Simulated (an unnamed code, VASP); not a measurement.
# BaTiO3 (Barioperovskite): VASP beside the unnamed code, part 2 of 3

Aim: how closely do two programs agree when they are given the same cell, functional and k mesh? The cell is taken from a series of runs on this material, whose earlier steps may have relaxed, scaled, displaced or heated it; both programs get it as it stands.

VASP 6.6.1 and the unnamed code.

So far: The starting structure; VASP: zone-centre phonons, LDA.

## Step 2: VASP: zone-centre phonons, LDA (continued)

Level of this step: LDA, no spin polarisation; plane waves and PAW (O, Ti_sv, Ba_sv) (VASP).

Parts of OUTCAR (step 2):

```text
ion  position               nearest neighbor table
   1  0.000  0.493  0.493-   4 1.89   4 1.89   5 2.64   5 2.74   5 2.86   5 2.86
   2  0.500  0.498  0.993-   4 1.90   4 2.03   5 2.71   5 2.71   5 2.73   5 2.73
   3  0.500  0.993  0.498-   4 1.90   4 2.03   5 2.71   5 2.71   5 2.73   5 2.73
   4  0.500  0.510  0.510-   1 1.89   1 1.89   3 1.90   2 1.90   3 2.03   2 2.03   5 3.25   5 3.25
                             5 3.31   5 3.31   5 3.42   5 3.42   5 3.42   5 3.42
   5  0.000  0.003  0.003-   1 2.64   2 2.71   3 2.71   2 2.71   3 2.71   3 2.73   2 2.73   3 2.73
                             2 2.73   1 2.74   1 2.86   1 2.86   4 3.25   4 3.25   4 3.31   4 3.31

  LATTYP: Found a base centered orthorhombic cell.
 ALAT       =     5.3740335454
 B/A-ratio  =     1.0641862270
 C/A-ratio  =     0.7010047011

 Subroutine GETGRP returns: Found  4 space group operations
 (whereof  4 operations were pure point group operations)

The static configuration has the point symmetry C_2v.

 Found    105 irreducible k-points:

   k-points           NKPTS =    105   k-points in BZ     NKDIM =    105   number of bands    NBANDS=     26

   dimension x,y,z NGX =    30 NGY =   32 NGZ =   32
   dimension x,y,z NGXF=    60 NGYF=   64 NGZF=   64

   ENCUT  =  600.0 eV  44.10 Ry    6.64 a.u.   7.52  7.84  7.84*2*pi/ulx,y,z

   NELECT =      40.0000    total number of electrons

 k-points in reciprocal lattice and weights: Automatic mesh
   0.00000000  0.00000000  0.00000000       0.002
   0.12500000  0.00000000  0.00000000       0.004
   0.25000000  0.00000000  0.00000000       0.004
   0.37500000  0.00000000  0.00000000       0.004
   0.50000000  0.00000000  0.00000000       0.002
   0.00000000  0.12500000  0.00000000       0.008
   0.12500000  0.12500000  0.00000000       0.016
   0.25000000  0.12500000  0.00000000       0.016
   0.37500000  0.12500000  0.00000000       0.016
[...]
2     0.00000     2.77709     0.00000
    3     0.00000     0.00000     2.85109

 Eigenvectors and eigenvalues of the dynamical matrix
 ----------------------------------------------------

   1 f  =   17.574533 THz   110.424045 2PiTHz  586.223305 cm-1    72.682394 meV
             X         Y         Z           dx          dy          dz
      0.000000  0.000000  2.649410     0.870043   -0.000000    0.000000
      1.883611 -1.414739  4.007435    -0.334108    0.000000   -0.000000
      1.883611  1.414739  4.007435    -0.334108    0.000000    0.000000
      1.883611  0.000000  2.740399    -0.139965   -0.000000   -0.000000
      0.000000  0.000000  0.013638     0.013398    0.000000    0.000000

   2 f  =   16.342017 THz   102.679922 2PiTHz  545.111014 cm-1    67.585122 meV
             X         Y         Z           dx          dy          dz
      0.000000  0.000000  2.649410    -0.000000   -0.360487    0.000000
      1.883611 -1.414739  4.007435     0.000000    0.181450   -0.634053
      1.883611  1.414739  4.007435     0.000000    0.181450    0.634053
      1.883611  0.000000  2.740399     0.000000   -0.010880   -0.000000
      0.000000  0.000000  0.013638     0.000000    0.005975    0.000000

   3 f  =   15.061842 THz    94.636342 2PiTHz  502.408959 cm-1    62.290744 meV
             X         Y         Z           dx          dy          dz
      0.000000  0.000000  2.649410     0.000000   -0.000000   -0.503259
      1.883611 -1.414739  4.007435     0.000000   -0.572097    0.213507
      1.883611  1.414739  4.007435     0.000000    0.572097    0.213507
      1.883611  0.000000  2.740399     0.000000   -0.000000   -0.006947
      0.000000  0.000000  0.013638    -0.000000    0.000000    0.030347

   4 f  =    9.647719 THz    60.618404 2PiTHz  321.813253 cm-1    39.899740 meV
             X         Y         Z           dx          dy          dz
      0.000000  0.000000  2.649410     0.000000   -0.000000    0.000000
      1.883611 -1.414739  4.007435    -0.707107    0.000000    0.000000
      1.883611  1.414739  4.007435     0.707107    0.000000   -0.000000
      1.883611  0.000000  2.740399    -0.000000   -0.000000    0.000000
      0.000000  0.000000  0.013638    -0.000000   -0.000000    0.000000

   5 f  =    9.199584 THz    57.802691 2PiTHz  306.865089 cm-1    38.046405 meV
             X         Y         Z           dx          dy          dz
      0.000000  0.000000  2.649410    -0.000000    0.540885   -0.000000
      1.883611 -1.414739  4.007435    -0.000000   -0.504828   -0.298015
      1.883611  1.414739  4.007435     0.000000   -0.504828    0.298015
      1.883611  0.000000  2.740399     0.000000    0.048492   -0.000000
      0.000000  0.000000  0.013638    -0.000000    0.133282    0.000000

   6 f  =    9.177317 THz    57.662783 2PiTHz  306.122342 cm-1    37.954316 meV
             X         Y         Z           dx          dy          dz
      0.000000  0.000000  2.649410     0.000000    0.000000    0.599302
      1.883611 -1.414739  4.007435     0.000000   -0.403356   -0.365796
      1.883611  1.414739  4.007435     0.000000    0.403356   -0.365796
      1.883611  0.000000  2.740399     0.000000    0.000000    0.205306
      0.000000  0.000000  0.013638    -0.000000    0.000000   -0.075373

   7 f  =    8.042021 THz    50.529511 2PiTHz  268.252959 cm-1    33.259113 meV
             X         Y         Z           dx          dy          dz
      0.000000  0.000000  2.649410     0.309772    0.000000   -0.000000
      1.883611 -1.414739  4.007435     0.523446    0.000000   -0.000000
      1.883611  1.414739  4.007435     0.523446   -0.000000    0.000000
      1.883611  0.000000  2.740399    -0.584786    0.000000    0.000000
      0.000000  0.000000  0.013638    -0.118639   -0.000000   -0.000000

   8 f  =    7.207287 THz    45.284718 2PiTHz  240.409208 cm-1    29.806930 meV
             X         Y         Z           dx          dy          dz
      0.000000  0.000000  2.649410     0.000000   -0.000000    0.288667
      1.883611 -1.414739  4.007435     0.000000    0.007524    0.412062
      1.883611  1.414739  4.007435     0.000000   -0.007524    0.412062
      1.883611  0.000000  2.740399     0.000000   -0.000000    0.423876
      0.000000  0.000000  0.013638    -0.000000    0.000000   -0.630315

   9 f  =    6.311632 THz    39.657151 2PiTHz  210.533366 cm-1    26.102799 meV
             X         Y         Z           dx          dy          dz
      0.000000  0.000000  2.649410    -0.279633    0.000000    0.000000
      1.883611 -1.414739  4.007435    -0.213565   -0.000000    0.000000
      1.883611  1.414739  4.007435    -0.213565    0.000000    0.000000
      1.883611  0.000000  2.740399    -0.658315    0.000000   -0.000000
      0.000000  0.000000  0.013638     0.630243   -0.000000    0.000000

  10 f  =    5.845656 THz    36.729340 2PiTHz  194.990096 cm-1    24.175680 meV
             X         Y         Z           dx          dy          dz
      0.000000  0.000000  2.649410    -0.000000   -0.000000   -0.485436
      1.883611 -1.414739  4.007435    -0.000000    0.099759   -0.286424
      1.883611  1.414739  4.007435    -0.000000   -0.099759   -0.286424
      1.883611  0.000000  2.740399    -0.000000   -0.000000    0.757026
      0.000000  0.000000  0.013638     0.000000    0.000000   -0.085341

  11 f  =    5.331747 THz    33.500354 2PiTHz  177.847934 cm-1    22.050324 meV
             X         Y         Z           dx          dy          dz
      0.000000  0.000000  2.649410     0.000000    0.367109   -0.000000
      1.883611 -1.414739  4.007435     0.000000    0.180976   -0.060959
      1.883611  1.414739  4.007435     0.000000    0.180976    0.060959
      1.883611  0.000000  2.740399     0.000000    0.635920    0.000000
      0.000000  0.000000  0.013638    -0.000000   -0.622816   -0.000000

  12 f  =    2.532283 THz    15.910806 2PiTHz   84.467884 cm-1    10.472678 meV
             X         Y         Z           dx          dy          dz
      0.000000  0.000000  2.649410     0.000000    0.609758   -0.000000
      1.883611 -1.414739  4.007435     0.000000    0.330215   -0.073807
      1.883611  1.414739  4.007435     0.000000    0.330215    0.073807
      1.883611  0.000000  2.740399     0.000000   -0.627389    0.000000
      0.000000  0.000000  0.013638     0.000000   -0.074825    0.000000

  13 f/i=    0.005962 THz     0.037462 2PiTHz    0.198881 cm-1     0.024658 meV
             X         Y         Z           dx          dy          dz
      0.000000  0.000000  2.649410    -0.000000    0.000000    0.261899
      1.883611 -1.414739  4.007435    -0.000000    0.000281    0.262249
      1.883611  1.414739  4.007435    -0.000000   -0.000281    0.262249
      1.883611  0.000000  2.740399    -0.000000    0.000000    0.452816
      0.000000  0.000000  0.013638    -0.000000    0.000000    0.767345

  14 f/i=    0.007292 THz     0.045814 2PiTHz    0.243219 cm-1     0.030155 meV
             X         Y         Z           dx          dy          dz
      0.000000  0.000000  2.649410    -0.262436   -0.000000   -0.000000
      1.883611 -1.414739  4.007435    -0.262233   -0.000000   -0.000000
      1.883611  1.414739  4.007435    -0.262233   -0.000000   -0.000000
      1.883611  0.000000  2.740399    -0.452832   -0.000000   -0.000000
      0.000000  0.000000  0.013638    -0.767163   -0.000000   -0.000000

  15 f/i=    0.027591 THz     0.173360 2PiTHz    0.920338 cm-1     0.114107 meV
             X         Y         Z           dx          dy          dz
      0.000000  0.000000  2.649410     0.000000   -0.266308    0.000000
      1.883611 -1.414739  4.007435     0.000000   -0.265387   -0.000026
      1.883611  1.414739  4.007435     0.000000   -0.265387    0.000026
      1.883611  0.000000  2.740399     0.000000   -0.446674    0.000000
      0.000000  0.000000  0.013638     0.000000   -0.767269    0.000000

 MACROSCOPIC STATIC DIELECTRIC TENSOR IONIC CONTRIBUTION
 ------------------------------------------------------
          37.929943     0.000000     0.000000
           0.000000   335.949640    -0.000000
           0.000000    -0.000000    59.844700
 ------------------------------------------------------

 ELASTIC MODULI CONTR FROM IONIC RELAXATION (kBar)
 Direction    XX          YY          ZZ          XY          YZ          ZX
 --------------------------------------------------------------------------------
 XX        -114.2194    121.8738    145.1667     -0.0000     -0.0000      0.0000
 YY         121.8738   -559.9639   -487.5574      0.0000      0.0000     -0.0000
 ZZ         145.1667   -487.5574   -448.6568      0.0000      0.0000     -0.0000
 XY          -0.0000      0.0000      0.0000     -0.0041      0.0000      0.0000
 YZ          -0.0000      0.0000      0.0000      0.0000  -1345.8038      0.0000
 ZX           0.0000     -0.0000     -0.0000      0.0000      0.0000     -2.9973
 --------------------------------------------------------------------------------

 PIEZOELECTRIC TENSOR IONIC CONTR  for field in x, y, z        (C/m^2)
          XX          YY          ZZ          XY          YZ          ZX
  --------------------------------------------------------------------------------
  x    -0.00000     0.00000     0.00000     0.00000     0.00000    -0.12410
  y     0.00000    -0.00000    -0.00000    -0.00000    19.81294    -0.00000
  z    -1.38597     4.99089     4.68644    -0.00000    -0.00000     0.00000
```

This run has no spin polarisation, so a moment on Ti, if there is one, isn't seen. The dielectric response converges more slowly with the mesh than energies do, so tensor and charges may still move on a finer one. Harder data sets than Ba_sv exist (the GW ones), and pressures, volumes and forces can shift noticeably with them.

(Continued in part 3 of 3.)

[Lines on the potential files, build, host, timing and source positions are cut from VASP's logs without a mark.]

[Logs are printed without paths, hosts, clocks, repeated set-up lines and the standing remarks that a program may print on its own settings, such as how far it seeks lower states.]

[Hosts, paths, dates, database ids (printed as entryN), source tags and the programs' standing remarks are cut or masked in the printed files.]

[VASP runs that did not converge can be left out without a line of their own.]
